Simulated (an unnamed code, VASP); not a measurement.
**Cross-check of WS2 (Tungstenite) between VASP and the unnamed code**

One calculation is typed for both programs; each brings its own data sets. How far apart do they land? The cell is taken from a series of runs on this material, whose earlier steps may have relaxed, scaled, displaced or heated it; both programs get it as it stands.

Calculated with the unnamed code; plane waves, with VASP 6.6.1 beside it; PBE.

### 1. The starting structure

Symmetry: P6_3/mmc, No. 194, hexagonal system. Conventional cell: a = 3.122 Å, b = 3.122 Å, c = 12.200 Å, α = 90.00°, β = 90.00°, γ = 120.00°. Nearest to W lie 6 S at 2.40 Å. Nearest to S lie 3 W at 2.40 Å. Farther neighbours and most contacts between anions are not listed.

### 2. The unnamed code: single point, PBE, pair 1

The unnamed code runs on its PAW soft_1 files.

With cell and atoms fixed, the geometry can't cause a difference; cores, projectors, grids and the points listed under the comparison can.

Input file input.yaml:

```yaml
crystal:
  lattice:
    - [3.121668, 0.0, 0.0]
    - [-1.560834, 2.7034437902, 0.0]
    - [0.0, 0.0, 12.19977]
  atoms:
    - { symbol: W, position: [0.3333333333, 0.6666666667, 0.25] }
    - { symbol: W, position: [0.6666666667, 0.3333333333, 0.75] }
    - { symbol: S, position: [0.3333333333, 0.6666666667, 0.6199795642] }
    - { symbol: S, position: [0.6666666667, 0.3333333333, 0.1199795642] }
    - { symbol: S, position: [0.3333333333, 0.6666666667, 0.8800204358] }
    - { symbol: S, position: [0.6666666667, 0.3333333333, 0.3800204358] }
kpoints:
  mp_grid: { grid: [12, 12, 2] }
  band_path:
    path:
      - [0.0, 0.0, 0.0]
      - [0.5, 0.0, 0.0]
      - [0.33333333, 0.33333333, 0.0]
      - [0.0, 0.0, 0.5]
      - [0.5, 0.0, 0.5]
      - [0.33333333, 0.33333333, 0.5]
      - [0.1666666667, 0.1666666667, 0.0]
    npoints: 1
hamiltonian:
  xc: pbe
  pseudopotentials: { kind: paw, paw: { folder: soft_1 } }
scf:
  occupations: { method: fermi_dirac, width: 0.02 }
  n_extra_bands: 6
output:
  eigenvalues: true
  forces: true
  stress: true
```

Command:

```sh
$ dft run input.yaml --threads 4 --pin off --max-ram 138240MiB --backend cuda --events-out ev --progress --plain --runs-dir out --devices 1 --max-vram 26GiB
```

Numbers of over 12 decimals in the logs are rounded to 6 here.

Log:

```text
scf.n_extra_bands = 6 over 26 filled bands (N_el = 52.0): the run solves 32 bands
GPUs: using 1 of 1 available (devices: 1).
Engine: dft, x86_64-unknown-linux-gnu
Pseudopotentials: kind: paw
Pseudopotential: W, paw, valence charge 14, recommended cutoff 420 eV (normal), soft_1/W.paw
Pseudopotential: S, paw, valence charge 6, recommended cutoff 420 eV (normal), soft_1/S.paw
Functional definition: PBE
  parameter kappa = 0.804
  parameter beta = 0.066725
  exchange = pbe_x(kappa = kappa, mu = beta*pi^2/3)
  correlation = pbe_c(beta = beta)
device memory: the entry about to start is reckoned to put 2.6 GiB on a device that reports 43.4 GiB free (of which the cap on the GPU budget leaves the run 26.0 GiB)
GPU FFT provider: cuFFT
GPU libraries: cuBLAS 13.8.2, cuFFT 12.4.0, cuSOLVER 12.3.4
Crystal: 6 atoms, lattice volume = 102.957 Å³
Basis set: ecut = 420 eV, 2009 PW (Γ), exchange–correlation on 48×48×180 points (8 copies of the dense FFT grid, shifted against one another)
Bands: 32, of which v1, the nominal top of the filled ones, is band 26 counted from 1 (25 counted from 0)
Symmetry: 24 space group operations
Space group: P63/mmc (ITA 194), of the structure as read, at distance tolerance 4.7e-5 Å
k-points: 38 of 288
Non-local potential: W, projectors of the file, l = 0: 3, l = 1: 2, l = 2: 2, l = 3: 1
Non-local potential: S, projectors of the file, l = 0: 2, l = 1: 2, l = 2: 1
PAW form: soft (Blöchl's): semilocal exchange-correlation on the pseudo side does not see the compensation charge
PAW one-centre angular grid: W, 590 points (default); XC on 64 Gauss nodes
PAW one-centre angular grid: S, 110 points (default); XC on 64 Gauss nodes
Initial density: superposition of atomic densities (chi_scale 0.1, normalization cell, long waves kept (reshape's long-wave potential 0.03 eV rms))
Initial wavefunctions: pseudopotential atomic-orbital guess
GPU buffer pool allocated for 51840 grid points (all kernels)
GPU transforms: local potential and band sums: pruned to the plane-wave sphere, on 24×24×81
Functional: x = pbe(κ = 0.804, μ = 0.219515), c = pbe(β = 0.066725)
SCF iter   1: F=—  HF=-24385.719224 eV  |F-HF|=—  |Δ(HF+E_count)|=         —  Δρ=4.18e-2  dr2=3.22e0  ethr=3.10e-3  ⟨swp⟩=9.0  Hψ=6867  notcnv=0
preconditioner: auto → Resta (q_TF=auto, 2.435 Å⁻¹)  ε∞=7.4  [insulator: Δε(μ)=0.871 eV  Ē_g=8.655 eV  σ=0.020 eV  W_gap=1.00  n_scr=26 (ndim 8)  ℏωp=22.0 eV  f_vac=0.000  D(μ)=0.00/eV (n_scr^D=0)  ε∞_Penn≈7.4]
SCF iter   2: F=—  HF=-24385.083868 eV  |F-HF|=—  |Δ(HF+E_count)|=   6.35e-1  Δρ=2.41e-2  dr2=9.97e-1  ethr=3.10e-3  ⟨swp⟩=3.2  Hψ=2129  notcnv=0  defer=19
SCF iter   3: F=—  HF=-24384.836478 eV  |F-HF|=—  |Δ(HF+E_count)|=   2.47e-1  Δρ=4.70e-3  dr2=2.79e-2  ethr=1.92e-3  ⟨swp⟩=3.0  Hψ=2132  notcnv=0  defer=19
SCF iter   4: F=—  HF=-24384.836750 eV  |F-HF|=—  |Δ(HF+E_count)|=   2.71e-4  Δρ=2.19e-3  dr2=7.71e-3  ethr=5.36e-5  ⟨swp⟩=3.3  Hψ=2613  notcnv=0  defer=19
SCF iter   5: F=—  HF=-24384.837798 eV  |F-HF|=—  |Δ(HF+E_count)|=   1.05e-3  Δρ=6.99e-4  dr2=1.35e-3  ethr=1.48e-5  ⟨swp⟩=2.1  Hψ=1885  notcnv=0  defer=19
SCF iter   6: F=—  HF=-24384.837991 eV  |F-HF|=—  |Δ(HF+E_count)|=   1.93e-4  Δρ=3.07e-4  dr2=1.40e-4  ethr=2.59e-6  ⟨swp⟩=2.1  Hψ=1984  notcnv=0  defer=19
SCF iter   7: F=—  HF=-24384.837819 eV  |F-HF|=—  |Δ(HF+E_count)|=   1.72e-4  Δρ=8.75e-5  dr2=1.14e-5  ethr=2.69e-7  ⟨swp⟩=2.0  Hψ=1731  notcnv=0  defer=19
SCF iter   8: F=—  HF=-24384.838122 eV  |F-HF|=—  |Δ(HF+E_count)|=   3.04e-4  Δρ=1.29e-5  dr2=1.55e-7  ethr=2.18e-8  ⟨swp⟩=2.9  Hψ=2686  notcnv=0  defer=19
SCF iter   9: F=-24384.838123 eV  HF=-24384.838123 eV  |F-HF|=4.29e-9  |Δ(HF+E_count)|=   2.27e-7  Δρ=1.53e-6  dr2=2.57e-9  ethr=1.92e-10  ⟨swp⟩=9.4  Hψ=5824  notcnv=0
SCF 1 converged in 9 iterations: F = -24384.838123 eV  dr2 = 2.57e-9
  greatest PAW one-centre occupation: 0.999 electrons in one spin orbital (limit 2), on the W atom at site 0 (counted from 0), in its partial waves of l = 0
device memory: the entry about to start is reckoned to put 2.0 GiB on a device that reports 32.0 GiB free (of which the cap on the GPU budget leaves the run 26.0 GiB)
NSCF: frozen V_eff on 7 k-points
SCF converged after 9 iterations
Free energy (F): -24384.838123 eV
Harris-Foulkes:  -24384.838123 eV  (|F-HF|=4.29e-9)
Internal energy: -24384.838123 eV  (E = F + TS)
E sigma→0 (E₀):  -24384.838123 eV
Fermi energy:    12.626161 eV
--- Per-component energies (eV) ---
  E_band       = -347.321983
  E_kinetic    = 1272.855333
  E_local      = -3271.081704  (includes V_loc(G=0)·N_el)
  E_nonlocal   = 87.916636
  E_hartree    = 1361.562673
  E_xc         = -893.676280
  E_vxc        = -797.299118  (∫ρ·V_xc dr)
  E_paw        = -19589.655811  (= ΣΔE_a)
  E_vpaw       = -362.837252  (= ΣTr[D̂ρ^β])
  E_aug_tail   = 0.000307  (compensation charges beyond the density's cutoff)
  E_ewald      = -3352.759277
  E_smearing   = -0.000000  (= −TS)
  E_closure    = -0.000000  (closes the sum)
  Σ components = -24384.838123   (vs F -24384.838123, Δ=0.00e0)
--- Forces (eV/Å), atoms counted from 1 ---
  atom   1  W      0.00000000    -0.00000000     0.00000000
  atom   2  W      0.00000000     0.00000000    -0.00000000
  atom   3  S     -0.00000000    -0.00000000    -0.00250560
  atom   4  S      0.00000000     0.00000000    -0.00250560
  atom   5  S      0.00000000    -0.00000000     0.00250560
  atom   6  S      0.00000000     0.00000000     0.00250560
  max |Σ_I F_I| component: 1.39e-17 eV/Å
--- Stress (GPa, compression-positive) ---
        7.539111       0.000000      -0.000000
        0.000000       7.539111       0.000000
       -0.000000       0.000000       4.439354
  P = ⅓ Tr σ = 6.5059 GPa (65.059 kbar)
--- Band table (eV; the first three rows and the last of 38) ---
  k-point 0: bands = [... 22 lower, 10.1480, 10.7300, 10.8168, 12.1856, 14.5976, 14.5976, 14.6106, 14.6106, ... 2 higher]
  k-point 1: bands = [... 22 lower, 10.1155, 10.1155, 11.8536, 11.8536, 14.5935, 14.5935, 14.5935, 14.5935, ... 2 higher]
  k-point 2: bands = [... 22 lower, 10.1138, 10.8450, 10.9125, 11.9585, 14.4291, 14.4761, 14.5119, 14.5353, ... 2 higher]
  k-point 37: bands = [... 22 lower, 9.0163, 9.0163, 11.5722, 11.5722, 13.6967, 13.6967, 14.7024, 14.7024, ... 2 higher]
```

Wall time 9.2 s (1 × NVIDIA H100 80GB HBM3 (shared by up to 3 runs) with 4 threads of AMD EPYC 7R13 (Zen 3), shared host); peak memory 0.93 GiB.

Reading the cycles: dr2 is the Hartree energy of the density residual (eV), the measure of convergence; HF is the Harris–Foulkes estimate of the energy, which meets the free energy F at convergence.

### 3. VASP: single point, PBE, pair 1

The same cell, functional, mesh and smearing now go to VASP, with its own data sets.

Lines of VASP's logs that name or quote its potential files are left out.

Input file INCAR:

```
SYSTEM = WS2
PREC = Accurate
ENCUT = 600
EDIFF = 1E-06
NELM = 120
ISMEAR = -1
SIGMA = 0.02
LREAL = .FALSE.
ALGO = Normal
GGA = PE
NBANDS = 24
LASPH = .TRUE.
LORBIT = 11
LWAVE = .FALSE.
LCHARG = .FALSE.
ISIF = 2
GGA_COMPAT = .FALSE.
EFERMI = MIDGAP
KPAR = 2
```

Input file POSCAR:

```
WS2
1.0
    3.1216680000      0.0000000000      0.0000000000
   -1.5608340000      2.7034437902      0.0000000000
    0.0000000000      0.0000000000     12.1997700000
W S
2 4
Direct
    0.3333333334      0.6666666668      0.2500000000
    0.6666666668      0.3333333334      0.7500000000
    0.3333333334      0.6666666668      0.6199795642
    0.6666666668      0.3333333334      0.1199795642
    0.3333333334      0.6666666668      0.8800204358
    0.6666666668      0.3333333334      0.3800204358
```

Input file KPOINTS:

```
Automatic mesh
0
Gamma
12 12 2
0 0 0
```

Potentials, in the order of the species: W and S (PBE family, release 64).

Command:

```sh
$ mpirun -np 2 vasp_std
```

Log:

```text
[banner, memory and clock lines left out]
running    2 mpi-ranks, on    1 nodes
 distrk:  each k-point on    1 cores,    2 groups
 distr:  one band on    1 cores,    1 groups

 POSCAR found type information on POSCAR W S
 POSCAR found :  2 types and       6 ions
 LDA part: xc-table for (Slater+PW92), standard interpolation
 POSCAR, INCAR and KPOINTS ok, starting setup
 FFT: planning ... GRIDC
 FFT: planning ... GRID_SOFT
 FFT: planning ... GRID
 WAVECAR not read
 entering main loop
       N       E                     dE             d eps       ncg     rms          rms(c)
DAV:   1     0.214053126915E+03    0.21405E+03   -0.17833E+04  1824   0.150E+03
DAV:   2    -0.312020912925E+02   -0.24526E+03   -0.23539E+03  2464   0.312E+02
DAV:   3    -0.495777576340E+02   -0.18376E+02   -0.18232E+02  2520   0.775E+01
DAV:   4    -0.499651491445E+02   -0.38739E+00   -0.38624E+00  2432   0.125E+01
DAV:   5    -0.499758057092E+02   -0.10657E-01   -0.10650E-01  2504   0.192E+00    0.407E+01
DAV:   6    -0.476669472809E+02    0.23089E+01   -0.10323E+01  2688   0.163E+01    0.186E+01
DAV:   7    -0.473844831974E+02    0.28246E+00   -0.36781E+00  2440   0.109E+01    0.906E+00
DAV:   8    -0.472449106044E+02    0.13957E+00   -0.50974E-01  2560   0.464E+00    0.138E+00
DAV:   9    -0.472410761445E+02    0.38345E-02   -0.72148E-02  2456   0.149E+00    0.624E-01
DAV:  10    -0.472391432271E+02    0.19329E-02   -0.17281E-02  2632   0.758E-01    0.319E-01
DAV:  11    -0.472390967979E+02    0.46429E-04   -0.18981E-03  2536   0.263E-01    0.999E-02
DAV:  12    -0.472391125589E+02   -0.15761E-04   -0.38978E-04  2552   0.127E-01    0.573E-02
DAV:  13    -0.472391203644E+02   -0.78055E-05   -0.25413E-05  2480   0.307E-02    0.137E-02
DAV:  14    -0.472391198662E+02    0.49823E-06   -0.27990E-06  2088   0.911E-03
   1 F= -.47239120E+02 E0= -.47239120E+02  d E =-.137680E-11
```

Parts of OUTCAR (step 3):

```text
ion  position               nearest neighbor table
   1  0.333  0.667  0.250-   4 2.40   6 2.40   4 2.40   6 2.40   4 2.40   6 2.40
   2  0.667  0.333  0.750-   3 2.40   5 2.40   3 2.40   5 2.40   3 2.40   5 2.40
   3  0.333  0.667  0.620-   2 2.40   2 2.40   2 2.40
   4  0.667  0.333  0.120-   1 2.40   1 2.40   1 2.40
   5  0.333  0.667  0.880-   2 2.40   2 2.40   2 2.40
   6  0.667  0.333  0.380-   1 2.40   1 2.40   1 2.40

  LATTYP: Found a hexagonal cell.
 ALAT       =     3.1216680000
 C/A-ratio  =     3.9080933655

 Subroutine GETGRP returns: Found 24 space group operations
 (whereof 12 operations were pure point group operations)

The static configuration has the point symmetry D_3d.
 The point group associated with its full space group is D_6h.

 Found     38 irreducible k-points:

   k-points           NKPTS =     38   k-points in BZ     NKDIM =     38   number of bands    NBANDS=     24

   dimension x,y,z NGX =    28 NGY =   28 NGZ =   98
   dimension x,y,z NGXF=    56 NGYF=   56 NGZF=  196

   ENCUT  =  600.0 eV  44.10 Ry    6.64 a.u.   6.23  6.23 24.37*2*pi/ulx,y,z

   NELECT =      36.0000    total number of electrons

 k-points in reciprocal lattice and weights: Automatic mesh
   0.00000000  0.00000000  0.00000000       0.003
   0.08333333  0.00000000  0.00000000       0.021
   0.16666667  0.00000000  0.00000000       0.021
   0.25000000  0.00000000  0.00000000       0.021
   0.33333333  0.00000000  0.00000000       0.021
   0.41666667 -0.00000000  0.00000000       0.021
   0.50000000  0.00000000  0.00000000       0.010
   0.08333333  0.08333333  0.00000000       0.021
   0.16666667  0.08333333  0.00000000       0.042
[...]
0.33333333  0.25000000  0.50000000       0.042
   0.33333333  0.33333333  0.50000000       0.007

 average (electrostatic) potential at core
       1 -39.4950       2 -39.4950       3 -85.3634       4 -85.3634       5 -85.3634
       6 -85.3634

 E-fermi :   7.1640

 k-point     1 :       0.0000    0.0000    0.0000
  band No.  band energies     occupation
    ...
     14       4.6927      2.00000
     15       4.6927      2.00000
     16       5.2706      2.00000
     17       5.3421      2.00000
     18       6.6924      2.00000
     19       9.1316      0.00000
     20       9.1324      0.00000
     21       9.1474      0.00000
     22       9.1527      0.00000
     23       9.1660      0.00000
    ...

 k-point     2 :       0.0833    0.0000    0.0000
  band No.  band energies     occupation
    ...
     14       4.5011      2.00000
     15       4.6567      2.00000
     16       5.3698      2.00000
     17       5.4484      2.00000
     18       6.4682      2.00000
     19       8.9635      0.00000
     20       9.0097      0.00000
     21       9.0488      0.00000
     22       9.0685      0.00000
     23       9.1088      0.00000
    ...

 k-point     3 :       0.1667    0.0000    0.0000
  band No.  band energies     occupation
    ...
     14       4.0560      2.00000
     15       4.4442      2.00000
     16       5.2933      2.00000
     17       5.3615      2.00000
     18       5.8482      2.00000
     19       8.3066      0.00000
     20       8.7653      0.00000
     21       8.9854      0.00000
     22       8.9944      0.00000
     23       9.0472      0.00000
    ...

  Total        4.3958973      4.3958973      2.4993694      0.0000000      0.0000000     -0.0000000
  in kB       68.4072961     68.4072961     38.8942429      0.0000000      0.0000000     -0.0000000
  external PRESSURE =      58.5696117 kB  Pullay stress =       0.0000000 kB

  energy-cutoff  :      600.00
  volume of cell :      102.96
      direct lattice vectors                 reciprocal lattice vectors
     3.121668000  0.000000000  0.000000000     0.320341561  0.184949286  0.000000000
    -1.560834000  2.703443790  0.000000000     0.000000000  0.369898573  0.000000000
     0.000000000  0.000000000 12.199770000     0.000000000  0.000000000  0.081968758

 POSITION                                       TOTAL-FORCE (eV/Angst)
 -----------------------------------------------------------------------------------
      0.00000      1.80230      3.04994         0.000000      0.000000     -0.000000
      1.56083      0.90115      9.14983        -0.000000      0.000000     -0.000000
      0.00000      1.80230      7.56361        -0.000000      0.000000      0.049626
      1.56083      0.90115      1.46372         0.000000     -0.000000      0.049626
      0.00000      1.80230     10.73605        -0.000000     -0.000000     -0.049626
      1.56083      0.90115      4.63616         0.000000     -0.000000     -0.049626
 -----------------------------------------------------------------------------------
    total drift:                               -0.000000     -0.000000      0.000000

  FREE ENERGIE OF THE ION-ELECTRON SYSTEM (eV)
  ---------------------------------------------------
  free  energy   TOTEN  =       -47.2391198662 eV

  energy  without entropy=      -47.2391198662  energy(sigma->0) =      -47.23911987

 total charge
# of ion       s       p       d       tot
------------------------------------------
    1        0.574   0.735   4.288   5.597
    2        0.574   0.735   4.288   5.597
    3        1.362   2.366   0.000   3.728
    4        1.362   2.366   0.000   3.728
    5        1.362   2.366   0.000   3.728
    6        1.362   2.366   0.000   3.728
--------------------------------------------------
tot          6.596  10.934   8.576  26.106

[... 3 further parts left out ...]
```

This run has no spin polarisation, so a moment on W, if there is one, isn't seen. The data set W keeps the semicore shell frozen, which is cheaper and a little less accurate.

### 4. Differences

Known differences besides the potentials themselves: the data sets hold 52 valence electrons in the unnamed code (on its PAW soft_1 files) and 36 in VASP; the cutoff is 420 eV in the unnamed code and 600 eV in VASP. Total energies have different zeros and are not compared.

Compared:

```csv
quantity,unnamed code,VASP,difference
pressure (GPa),6.51,5.86,+0.65
gap on the k mesh (eV),0.917,0.943,-0.026
```

Forces (eV/Å; atoms numbered as in POSCAR):

```csv
atom,"unnamed code x, y, z","VASP x, y, z"
W1,"0.000, 0.000, 0.000","0.000, 0.000, 0.000"
W2,"0.000, 0.000, 0.000","0.000, 0.000, 0.000"
S3,"0.000, 0.000, -0.003","0.000, 0.000, 0.050"
S4,"0.000, 0.000, -0.003","0.000, 0.000, 0.050"
S5,"0.000, 0.000, 0.003","0.000, 0.000, -0.050"
S6,"0.000, 0.000, 0.003","0.000, 0.000, -0.050"
```

The forces differ by 25 meV/Å r.m.s., where the r.m.s. force is 0.001 eV/Å in the unnamed code and 0.023 eV/Å in VASP: the atoms lie near their places of rest in the unnamed code, so a percentage would say little (all taken over all components). A gap on the mesh is an upper bound, since the band edges may lie between its points; neither run holds spin-orbit coupling, which can move the band edges of a compound of W.

### 5. Further runs

Further runs change the set-up of one program: the unnamed code's method, potentials or start, or VASP's data sets, cutoff or form of LDA. The table gives the unnamed code less VASP for each quantity, since a change that brings one quantity closer may part another.

```csv
run,r.m.s. force difference (meV/Å),pressure (GPa),gap on the k mesh (eV)
as above,25,0.65,-0.026
VASP with the data sets W_sv and S and a cutoff of 500 eV,1.2,0.078,-0.016
```

### 6. VASP: single point, PBE, pair 2

A single point takes one fixed geometry, so differences don't come from the geometry; what else differs is listed under the comparison. The cell compared in this pair holds 104.52 Å³, against 102.96 Å³ for the pair before.

INCAR is that of step 3.

Input file POSCAR:

```
WS2
1.0
    3.1374340000      0.0000000000      0.0000000000
   -1.5687170000      2.7170975467      0.0000000000
    0.0000000000      0.0000000000     12.2613850000
W S
2 4
Direct
    0.3333333334      0.6666666668      0.2500000000
    0.6666666668      0.3333333334      0.7500000000
    0.3333333334      0.6666666668      0.6210189525
    0.6666666668      0.3333333334      0.1210189525
    0.3333333334      0.6666666668      0.8789810475
    0.6666666668      0.3333333334      0.3789810475
```

KPOINTS is that of step 3.

Command:

```sh
$ mpirun -np 2 vasp_std
```

Log:

```text
[... set-up lines as in an earlier step ...]
 entering main loop
       N       E                     dE             d eps       ncg     rms          rms(c)
DAV:   1     0.212579251417E+03    0.21258E+03   -0.17884E+04  1824   0.150E+03
DAV:   2    -0.319314415832E+02   -0.24451E+03   -0.23493E+03  2440   0.311E+02
DAV:   3    -0.496993547553E+02   -0.17768E+02   -0.17628E+02  2544   0.760E+01
DAV:   4    -0.500646327230E+02   -0.36528E+00   -0.36425E+00  2416   0.121E+01
[...]
DAV:  12    -0.472922959839E+02   -0.16288E-04   -0.40724E-04  2512   0.128E-01    0.561E-02
DAV:  13    -0.472923041061E+02   -0.81222E-05   -0.26479E-05  2496   0.314E-02    0.137E-02
DAV:  14    -0.472923036894E+02    0.41673E-06   -0.28700E-06  2048   0.924E-03
   1 F= -.47292304E+02 E0= -.47292304E+02  d E =-.706319E-12
```

From OUTCAR (step 6):

```text
  Total        3.2802225      3.2802225      2.1513728      0.0000000      0.0000000      0.0000000
  in kB       50.2799145     50.2799145     32.9766777      0.0000000      0.0000000      0.0000000
  external PRESSURE =      44.5121689 kB  Pullay stress =       0.0000000 kB

 POSITION                                       TOTAL-FORCE (eV/Angst)
 -----------------------------------------------------------------------------------
      0.00000      1.81140      3.06535         0.000000     -0.000000      0.000000
      1.56872      0.90570      9.19604         0.000000     -0.000000      0.000000
      0.00000      1.81140      7.61455        -0.000000     -0.000000      0.054649
      1.56872      0.90570      1.48386         0.000000      0.000000      0.054649
      0.00000      1.81140     10.77753         0.000000     -0.000000     -0.054649
      1.56872      0.90570      4.64683        -0.000000      0.000000     -0.054649
 -----------------------------------------------------------------------------------
    total drift:                               -0.000000     -0.000000      0.000000

  FREE ENERGIE OF THE ION-ELECTRON SYSTEM (eV)
  ---------------------------------------------------
  free  energy   TOTEN  =       -47.2923036894 eV

  energy  without entropy=      -47.2923036894  energy(sigma->0) =      -47.29230369

[... 1 part as in an earlier step ...]

[... 2 further parts left out ...]
[key lines of the parts left out:]
E-fermi :   7.0154
```

The run ends at a pressure of 4.45 GPa, with forces up to 0.055 eV/Å.

[end of part 1 of 2]

[Lines on the potential files, build, host, timing and source positions are cut from VASP's logs without a mark.]

[Logs are printed without paths, hosts, clocks, repeated set-up lines and the standing remarks that a program may print on its own settings, such as how far it seeks lower states.]

[Hosts, paths, dates, database ids (printed as entryN), source tags and the programs' standing remarks are cut or masked in the printed files.]

[VASP runs that did not converge can be left out without a line of their own.]
